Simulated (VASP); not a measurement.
# KRb2FeF6 (Fm-3m) in VASP: a series of runs

The runs below take KRb2FeF6 through single point, with r2SCAN.

Program: VASP 6.6.1. These are calculated values, not measurements. Logs are shortened: lines on timing, memory, paths and dates and some standing lists are left out, and cuts for length are marked.

### Step 1. The cell of the first run

The structure is cubic, space group Fm-3m (No. 225). Conventional cell: a = 8.847 Å, b = 8.847 Å, c = 8.847 Å, α = 90.00°, β = 90.00°, γ = 90.00°. Within 2.5 Å of Fe (site symmetry m-3m) lie 6 F at 1.91 Å. Within 2.5 Å of F (site symmetry 4mm) lie 1 Fe at 1.91 Å. Within 4.1 Å of Rb (site symmetry -43m) lie 12 F at 3.14 Å and 4 Fe at 3.83 Å and 4 K at 3.83 Å. K (site symmetry m-3m) has 6 F at 2.52 Å within 3.3 Å.

### Step 2. Single point, r2SCAN

Input file POSCAR:

```
KRb2FeF6
1.0
    0.0000000000      4.4233290000      4.4233290000
    4.4233290000      0.0000000000      4.4233290000
    4.4233290000      4.4233290000      0.0000000000
Fe F Rb K
1 6 2 1
Direct
    0.0000000000      0.0000000000      0.0000000000
    0.7843000000      0.2157000000      0.2157000000
    0.2157000000      0.7843000000      0.2157000000
    0.2157000000      0.7843000000      0.7843000000
    0.7843000000      0.2157000000      0.7843000000
    0.2157000000      0.2157000000      0.7843000000
    0.7843000000      0.7843000000      0.2157000000
    0.2500000000      0.2500000000      0.2500000000
    0.7500000000      0.7500000000      0.7500000000
    0.5000000000      0.5000000000      0.5000000000
```

Input file INCAR.step1:

```
SYSTEM = KRb2FeF6
PREC     = Accurate       ! precision mode
ENCUT    = 520            ! plane-wave cutoff, eV
ISMEAR   = -1             ! smearing method
SIGMA    = 0.1            ! smearing width, eV
LREAL    = .False.        ! projectors in reciprocal space
LASPH    = .True.         ! aspherical terms in the spheres
NELM     = 60             ! most SCF steps
NBANDS   = 50             ! bands
GGA      = PE             ! functional
ALGO     = Normal         ! electronic algorithm
EDIFF    = 1E-4           ! SCF threshold, eV
LWAVE    = .True.         ! write WAVECAR
LCHARG   = .False.        ! write CHGCAR
```

Input file INCAR.step2:

```
SYSTEM = KRb2FeF6
PREC     = Accurate       ! precision mode
ENCUT    = 520            ! plane-wave cutoff, eV
EDIFF    = 1E-7           ! SCF threshold, eV
ISMEAR   = -1             ! smearing method
SIGMA    = 0.1            ! smearing width, eV
LREAL    = .False.        ! projectors in reciprocal space
LASPH    = .True.         ! aspherical terms in the spheres
NELM     = 60             ! most SCF steps
ALGO     = Normal         ! electronic algorithm
ISIF     = 2              ! what is computed and relaxed
LWAVE    = .False.        ! write WAVECAR
LCHARG   = .False.        ! write CHGCAR
METAGGA  = R2SCAN         ! meta-GGA
LMIXTAU  = .True.       
NBANDS   = 50             ! bands
ISTART   = 1
```

Input file KPOINTS:

```
Automatic mesh
0
Gamma
  4 4 4
  0 0 0
```

Potentials or basis: VASP PAW PBE potentials, release 64 (Fe, F, Rb_sv, K_sv).

Launch:

```sh
> cat potpaw_PBE.64/Fe/POTCAR potpaw_PBE.64/F/POTCAR potpaw_PBE.64/Rb_sv/POTCAR potpaw_PBE.64/K_sv/POTCAR > POTCAR
> cp INCAR.step1 INCAR
> mpirun -np 1 vasp_std > vasp.out
> cp INCAR.step2 INCAR
> mpirun -np 1 vasp_std > vasp.out
```

OUTCAR:

```text
SYSTEM = KRb2FeF6
   PREC = Accurate
   ENCUT = 520
   EDIFF = 1E-7
   ISMEAR = -1
   LREAL = .False.
   LASPH = .True.
   NELM = 60
   ISIF = 2
   METAGGA = R2SCAN
   ISTART = 1

 ion  position               nearest neighbor table
   1  0.000  0.000  0.000-   2 1.91   3 1.91   4 1.91   5 1.91   6 1.91   7 1.91   8 3.83   9 3.83
                             9 3.83   9 3.83   9 3.83   8 3.83   8 3.83   8 3.83
   2  0.784  0.216  0.216-   1 1.91  10 2.52   9 3.14   8 3.14   9 3.14   8 3.14
   3  0.216  0.784  0.216-   1 1.91  10 2.52   9 3.14   8 3.14   9 3.14   8 3.14
   4  0.216  0.784  0.784-   1 1.91  10 2.52   9 3.14   9 3.14   8 3.14   8 3.14
   5  0.784  0.216  0.784-   1 1.91  10 2.52   9 3.14   9 3.14   8 3.14   8 3.14
   6  0.216  0.216  0.784-   1 1.91  10 2.52   9 3.14   8 3.14   9 3.14   8 3.14
   7  0.784  0.784  0.216-   1 1.91  10 2.52   9 3.14   9 3.14   8 3.14   8 3.14
   8  0.250  0.250  0.250-   2 3.14   5 3.14   7 3.14   3 3.14   4 3.14   7 3.14   4 3.14   5 3.14
                             6 3.14   2 3.14   3 3.14   6 3.14   1 3.83  10 3.83   1 3.83   1 3.83
   9  0.750  0.750  0.750-   4 3.14   5 3.14   7 3.14   2 3.14   3 3.14   7 3.14   2 3.14   5 3.14
                             6 3.14   3 3.14   4 3.14   6 3.14  10 3.83   1 3.83  10 3.83  10 3.83
  10  0.500  0.500  0.500-   2 2.52   3 2.52   4 2.52   5 2.52   6 2.52   7 2.52   8 3.83   9 3.83
                             8 3.83   8 3.83   8 3.83   9 3.83   9 3.83   9 3.83

  LATTYP: Found a face centered cubic cell.
 ALAT       =     8.8466580000

  Lattice vectors:

 A1 = (   0.0000000000,   4.4233290000,   4.4233290000)
 A2 = (   4.4233290000,   0.0000000000,   4.4233290000)
 A3 = (   4.4233290000,   4.4233290000,   0.0000000000)

Analysis of symmetry for initial positions (statically):
=====================================================================
 Subroutine PRICEL returns:
 Original cell was already a primitive cell.

 Routine SETGRP: Setting up the symmetry group for a
 face centered cubic supercell.

 Subroutine GETGRP returns: Found 48 space group operations
 (whereof 48 operations were pure point group operations)
 out of a pool of 48 trial point group operations.

The static configuration has the point symmetry O_h .

Analysis of symmetry for dynamics (positions and initial velocities):
=====================================================================
 Subroutine PRICEL returns:
 Original cell was already a primitive cell.

 Routine SETGRP: Setting up the symmetry group for a
 face centered cubic supercell.

 Subroutine GETGRP returns: Found 48 space group operations
 (whereof 48 operations were pure point group operations)
 out of a pool of 48 trial point group operations.

The dynamic configuration has the point symmetry O_h .

 Subroutine INISYM returns: Found 48 space group operations
 (whereof 48 operations are pure point group operations),
 and found     1 'primitive' translations

----------------------------------------------------------------------------------------

                                     Primitive cell

  volume of cell :     173.0923

  direct lattice vectors                    reciprocal lattice vectors
     0.000000000  4.423329000  4.423329000    -0.113037036  0.113037036  0.113037036
     4.423329000  0.000000000  4.423329000     0.113037036 -0.113037036  0.113037036
     4.423329000  4.423329000  0.000000000     0.113037036  0.113037036 -0.113037036

  length of vectors
     6.255531863  6.255531863  6.255531863     0.195785890  0.195785890  0.195785890

  position of ions in fractional coordinates (direct lattice)
     0.000000000  0.000000000  0.000000000
     0.784300000  0.215700000  0.215700000
     0.215700000  0.784300000  0.215700000
     0.215700000  0.784300000  0.784300000
     0.784300000  0.215700000  0.784300000
     0.215700000  0.215700000  0.784300000
     0.784300000  0.784300000  0.215700000
     0.250000000  0.250000000  0.250000000
     0.750000000  0.750000000  0.750000000
     0.500000000  0.500000000  0.500000000

  ion indices of the primitive-cell ions
   primitive index   ion index
                 1           1
                 2           2
                 3           3
                 4           4
                 5           5
                 6           6
                 7           7
                 8           8
                 9           9
                10          10

----------------------------------------------------------------------------------------

 KPOINTS: Automatic mesh

Automatic generation of k-mesh.
 Grid dimensions read from file:
 generate k-points for:    4    4    4

 Generating k-lattice:

  Cartesian coordinates                     Fractional coordinates (reciprocal lattice)
    -0.028259259  0.028259259  0.028259259     0.250000000  0.000000000  0.000000000
     0.028259259 -0.028259259  0.028259259     0.000000000  0.250000000  0.000000000
     0.028259259  0.028259259 -0.028259259     0.000000000  0.000000000  0.250000000

  Length of vectors
     0.048946472  0.048946472  0.048946472

  Shift w.r.t. Gamma in fractional coordinates (k-lattice)
     0.000000000  0.000000000  0.000000000

 Subroutine IBZKPT returns following result:
 ===========================================

 Found      8 irreducible k-points:

 Following reciprocal coordinates:
            Coordinates               Weight
  0.000000  0.000000  0.000000      1.000000
  0.250000  0.000000  0.000000      8.000000
  0.500000  0.000000  0.000000      4.000000
  0.250000  0.250000  0.000000      6.000000
  0.500000  0.250000  0.000000     24.000000
 -0.250000  0.250000  0.000000     12.000000
  0.500000  0.500000  0.000000      3.000000
 -0.250000  0.500000  0.250000      6.000000
   k-points           NKPTS =      8   k-points in BZ     NKDIM =      8   number of bands    NBANDS=     50
   number of dos      NEDOS =    301   number of ions     NIONS =     10
   total plane-waves  NPLWV = 110592
   dimension x,y,z NGX =    48 NGY =   48 NGZ =   48
   dimension x,y,z NGXF=    96 NGYF=   96 NGZF=   96
   ions per type =               1   6   2   1
   NGX,Y,Z   is equivalent  to a cutoff of  12.76, 12.76, 12.76 a.u.
   NGXF,Y,Z  is equivalent  to a cutoff of  25.51, 25.51, 25.51 a.u.
 SYSTEM =  KRb2FeF6
   PREC   = accura    normal or accurate (medium, high low for compatibility)
   ISTART =      1    job   : 0-new  1-cont  2-samecut
   ICHARG =      0    charge: 1-file 2-atom 10-const
   ISPIN  =      1    spin polarized calculation?
   LNONCOLLINEAR =      F non collinear calculations
   LSORBIT =      F    spin-orbit coupling
   LASPH  =      T    aspherical Exc in radial PAW
   ENCUT  =  520.0 eV  38.22 Ry    6.18 a.u.  11.63 11.63 11.63*2*pi/ulx,y,z
   NELM   =     60;   NELMIN=  2; NELMDL=  0     # of ELM steps
   EDIFF  = 0.1E-06   stopping-criterion for ELM
   LREAL  =      F    real-space projection
   EDIFFG = 0.1E-05   stopping-criterion for IOM
   NSW    =      0    number of steps for IOM
   IBRION =     -1    ionic relax: 0-MD 1-quasi-New 2-CG
   NFREE  =      0    steps in history (QN), initial steepest desc. (CG)
   ISIF   =      2    stress and relaxation
   ISYM   =      2    0-nonsym 1-usesym 2-fastsym
   POTIM  = 0.5000    time-step for ionic-motion
   TEBEG  =    0.0;   TEEND  =   0.0 temperature during run
   PSTRESS=    0.0 pullay stress
   NELECT =      77.0000    total number of electrons
   NUPDOWN=      -1.0000    fix difference up-down
   EMIN   =  10.00;   EMAX   =-10.00  energy-range for DOS
   EFERMI =   0.00;   METHOD = LEGACY
   ISMEAR =    -1;   SIGMA  =   0.10  broadening in eV -4-tet -1-fermi 0-gaus
   EFERMI_NEDOS =   21; number of points for ismear=-14 and -15
   IALGO  =     38    algorithm
   IMIX   =      4    mixing-type and parameters
     AMIX     =   0.40;   BMIX     =  1.00
     AMIX_MAG =   1.60;   BMIX_MAG =  1.00
  volume/ion in A,a.u.               =      17.31       116.81
  Fermi-wavevector in a.u.,A,eV,Ry     =   1.249719  2.361627 21.249558  1.561798
  Thomas-Fermi vector in A             =   2.383747
   LORBIT       =      0    0 simple, 1 ext, 2 COOP (PROOUT), +10 PAW based schemes
   METAGGA = R2SCAN    functional components
   LHFCALC =     F    Hartree Fock is set to
   AEXX    =    0.0000 exact exchange contribution
   IVDW    =     0    specifies the selected vdW correction
   LEPSILON=     F    determine dielectric tensor
   LRPA    =     F    only Hartree local field effects (RPA)
 non-spin polarized calculation
  energy-cutoff  :      520.00
  volume of cell :      173.09
 maximum number of plane-waves:      4720
 NGX is ok and might be reduce to    48
   NGX = 23   NGY = 23   NGZ = 23

 number of electron      76.9999993 magnetization

 Free energy of the ion-electron system (eV)
  ---------------------------------------------------
  ext. energy  EPLUGINS =         0.00000000
  ---------------------------------------------------
  free energy    TOTEN  =       -93.95369373 eV

  energy without entropy =      -93.68552293  energy(sigma->0) =      -93.81960833

 E-fermi :  -0.3546     XC(G=0):  -9.2817

 val. band max:       -0.4772528309   @ k =   0.5000   0.5000   0.0000
 cond. band min:       1.8816553556   @ k =   0.5000   0.5000   0.0000
 fundamental gap:      2.3589081865
 Fermi energy:        -0.3545943664

 k-point     1 :       0.0000    0.0000    0.0000
  band No.  band energies     occupation
      1     -29.7052      2.00000
      2     -26.6874      2.00000
      3     -26.6427      2.00000
      4     -24.1804      2.00000
      5     -23.8332      2.00000
      6     -23.8332      2.00000
[... 42 lines left out ...]
     49       8.1914      0.00000
     50       8.1914      0.00000

 k-point     2 :       0.2500    0.0000    0.0000
  band No.  band energies     occupation
      1     -29.7046      2.00000
      2     -26.6786      2.00000
      3     -26.6469      2.00000
      4     -24.2057      2.00000
      5     -23.8255      2.00000
      6     -23.8255      2.00000
[... 42 lines left out ...]
     49       8.1827      0.00000
     50       8.1827      0.00000

 k-point     3 :       0.5000    0.0000    0.0000
  band No.  band energies     occupation
      1     -29.7040      2.00000
      2     -26.6611      2.00000
      3     -26.6597      2.00000
      4     -24.2291      2.00000
      5     -23.8130      2.00000
      6     -23.8130      2.00000
[... 254 lines left out ...]
     49       9.0442      0.00000
     50       9.0442      0.00000

 k-point     8 :      -0.2500    0.5000    0.2500
  band No.  band energies     occupation
      1     -29.7037      2.00000
      2     -26.6587      2.00000
      3     -26.6587      2.00000
      4     -24.2251      2.00000
      5     -23.8318      2.00000
      6     -23.8318      2.00000
[... 42 lines left out ...]
     49       8.8006      0.00000
     50       8.8044      0.00000

------------------------ aborting loop because EDIFF is reached ----------------------------------------

  FORCE on cell =-STRESS in cart. coord.  units (eV):
  Direction    XX          YY          ZZ          XY          YZ          ZX
  --------------------------------------------------------------------------------------
  -------------------------------------------------------------------------------------
  Total       -3.6407330     -3.6407330     -3.6407330      0.0000000     -0.0000000     -0.0000000
  in kB      -33.6993625    -33.6993625    -33.6993625      0.0000000     -0.0000000     -0.0000000
  external PRESSURE =     -33.6993625 kB  Pullay stress =       0.0000000 kB

 VOLUME and BASIS-vectors are now :
 -----------------------------------------------------------------------------
  energy-cutoff  :      520.00
  volume of cell :      173.09
      direct lattice vectors                 reciprocal lattice vectors
     0.000000000  4.423329000  4.423329000    -0.113037036  0.113037036  0.113037036
     4.423329000  0.000000000  4.423329000     0.113037036 -0.113037036  0.113037036
     4.423329000  4.423329000  0.000000000     0.113037036  0.113037036 -0.113037036

 POSITION                                       TOTAL-FORCE (eV/Angst)
 -----------------------------------------------------------------------------------
      0.00000      0.00000      0.00000         0.000000      0.000000     -0.000000
      1.90822      4.42333      4.42333        -0.628882      0.000000     -0.000000
      4.42333      1.90822      4.42333         0.000000     -0.628882     -0.000000
      6.93843      4.42333      4.42333         0.628882      0.000000     -0.000000
      4.42333      6.93843      4.42333         0.000000      0.628882     -0.000000
      4.42333      4.42333      1.90822         0.000000      0.000000     -0.628882
      4.42333      4.42333      6.93843         0.000000      0.000000      0.628882
      2.21166      2.21166      2.21166         0.000000     -0.000000     -0.000000
      6.63499      6.63499      6.63499         0.000000      0.000000      0.000000
      4.42333      4.42333      4.42333         0.000000      0.000000     -0.000000
 -----------------------------------------------------------------------------------
    total drift:                                0.000000      0.000000      0.000000

  FREE ENERGIE OF THE ION-ELECTRON SYSTEM (eV)
  ---------------------------------------------------
  free  energy   TOTEN  =       -93.9536937336 eV

  energy  without entropy=      -93.6855229310  energy(sigma->0) =      -93.81960833
```

Run time: 6.7 min. Hardware: 1 thread of Oxide Virtual Turin-like, shared host; peak memory 0.37 GiB.

What came out:

```yaml
Free_energy: -93.9537 eV
Pressure: -3.4 GPa
Largest_force: 0.629 eV/Å
```

Forces in eV/Å, atoms in the order of the input:
```
Fe   0.000  0.000  0.000
F   -0.629  0.000  0.000
F    0.000 -0.629  0.000
F    0.629  0.000  0.000
F    0.000  0.629  0.000
F    0.000  0.000 -0.629
F    0.000  0.000  0.629
Rb   0.000  0.000  0.000
Rb   0.000  0.000  0.000
K    0.000  0.000  0.000
```

Levels at points of the mesh, in eV from the Fermi level:
```
           k point  band 36  band 37  band 38  band 39  band 40  band 41  band 42  band 43
(0.00, 0.00, 0.00)    -2.88    -0.19    -0.19    -0.19     2.33     2.33     4.71     7.07
(0.50, 0.00, 0.00)    -2.96    -0.18    -0.15    -0.15     2.41     2.41     6.69     6.86
(0.50, 0.50, 0.00)    -2.89    -0.23    -0.12    -0.12     2.24     2.34     6.72     7.42
```

Caveat: the PAW data sets were made with another functional, which shifts forces and pressure a little; an odd number of electrons without spin polarisation forces a metal; a magnetic or distorted state may lie lower; the run has no spin polarisation; semilocal functionals often make such compounds metallic where correlation or magnetic order opens a gap, which also shifts bond lengths.

### Step 3. Single point, r2SCAN

POSCAR is that of step 2.

Input file INCAR.step1:

```
SYSTEM = KRb2FeF6
PREC = Accurate
ENCUT = 520
ISMEAR = -4
SIGMA = 0.1
LREAL = .False.
LASPH = .True.
NELM = 60
NBANDS = 50
GGA = PE
ALGO = Normal
EDIFF = 1E-4
LWAVE = .True.
LCHARG = .False.
```

Input file INCAR.step2:

```
SYSTEM = KRb2FeF6
PREC = Accurate
ENCUT = 520
EDIFF = 1E-6
ISMEAR = -4
SIGMA = 0.1
LREAL = .False.
LASPH = .True.
NELM = 60
ALGO = Normal
ISIF = 2
LWAVE = .False.
LCHARG = .False.
METAGGA = R2SCAN
LMIXTAU = .True.
NBANDS = 50
ISTART = 1
```

KPOINTS is that of step 2.

Potentials or basis: VASP PAW PBE potentials, release 64 (Fe, F, Rb_sv, K_sv).

Launch:

```sh
> cat potpaw_PBE.64/Fe/POTCAR potpaw_PBE.64/F/POTCAR potpaw_PBE.64/Rb_sv/POTCAR potpaw_PBE.64/K_sv/POTCAR > POTCAR
> cp INCAR.step1 INCAR
> mpirun -np 1 vasp_std > vasp.out
> cp INCAR.step2 INCAR
> mpirun -np 1 vasp_std > vasp.out
```

Run time: 7.1 min. Hardware: 1 thread of Oxide Virtual Turin-like, shared host; peak memory 0.37 GiB.

It converged, with:

```
Free energy   : -93.7087 eV
Pressure      : -3.4 GPa
Largest force : 0.630 eV/Å
```

Forces on the atoms (eV/Å):
```
Fe   0.000  0.000  0.000
F   -0.630  0.000  0.000
F    0.000 -0.630  0.000
F    0.630  0.000  0.000
F    0.000  0.630  0.000
F    0.000  0.000 -0.630
F    0.000  0.000  0.630
Rb   0.000  0.000  0.000
Rb   0.000  0.000  0.000
K    0.000  0.000  0.000
```

Levels at points of the mesh, in eV from the Fermi level:
| k point | band 36 | band 37 | band 38 | band 39 | band 40 | band 41 | band 42 | band 43 |
| --- | --- | --- | --- | --- | --- | --- | --- | --- |
| (0.00, 0.00, 0.00) | -2.74 | -0.05 | -0.05 | -0.05 | 2.47 | 2.47 | 4.85 | 7.21 |
| (0.50, 0.00, 0.00) | -2.82 | -0.03 | -0.01 | -0.01 | 2.55 | 2.55 | 6.83 | 7.00 |
| (0.50, 0.50, 0.00) | -2.75 | -0.09 | 0.02 | 0.02 | 2.38 | 2.48 | 6.86 | 7.55 |

Caveat: the PAW data sets were made with another functional, which shifts forces and pressure a little; an odd number of electrons without spin polarisation forces a metal; a magnetic or distorted state may lie lower; the run has no spin polarisation; semilocal functionals often make such compounds metallic where correlation or magnetic order opens a gap, which also shifts bond lengths. With open d or f shells a metallic result of r2SCAN can be an artefact of self-interaction; +U or a hybrid may open a gap.

[end of part 1 of 2]
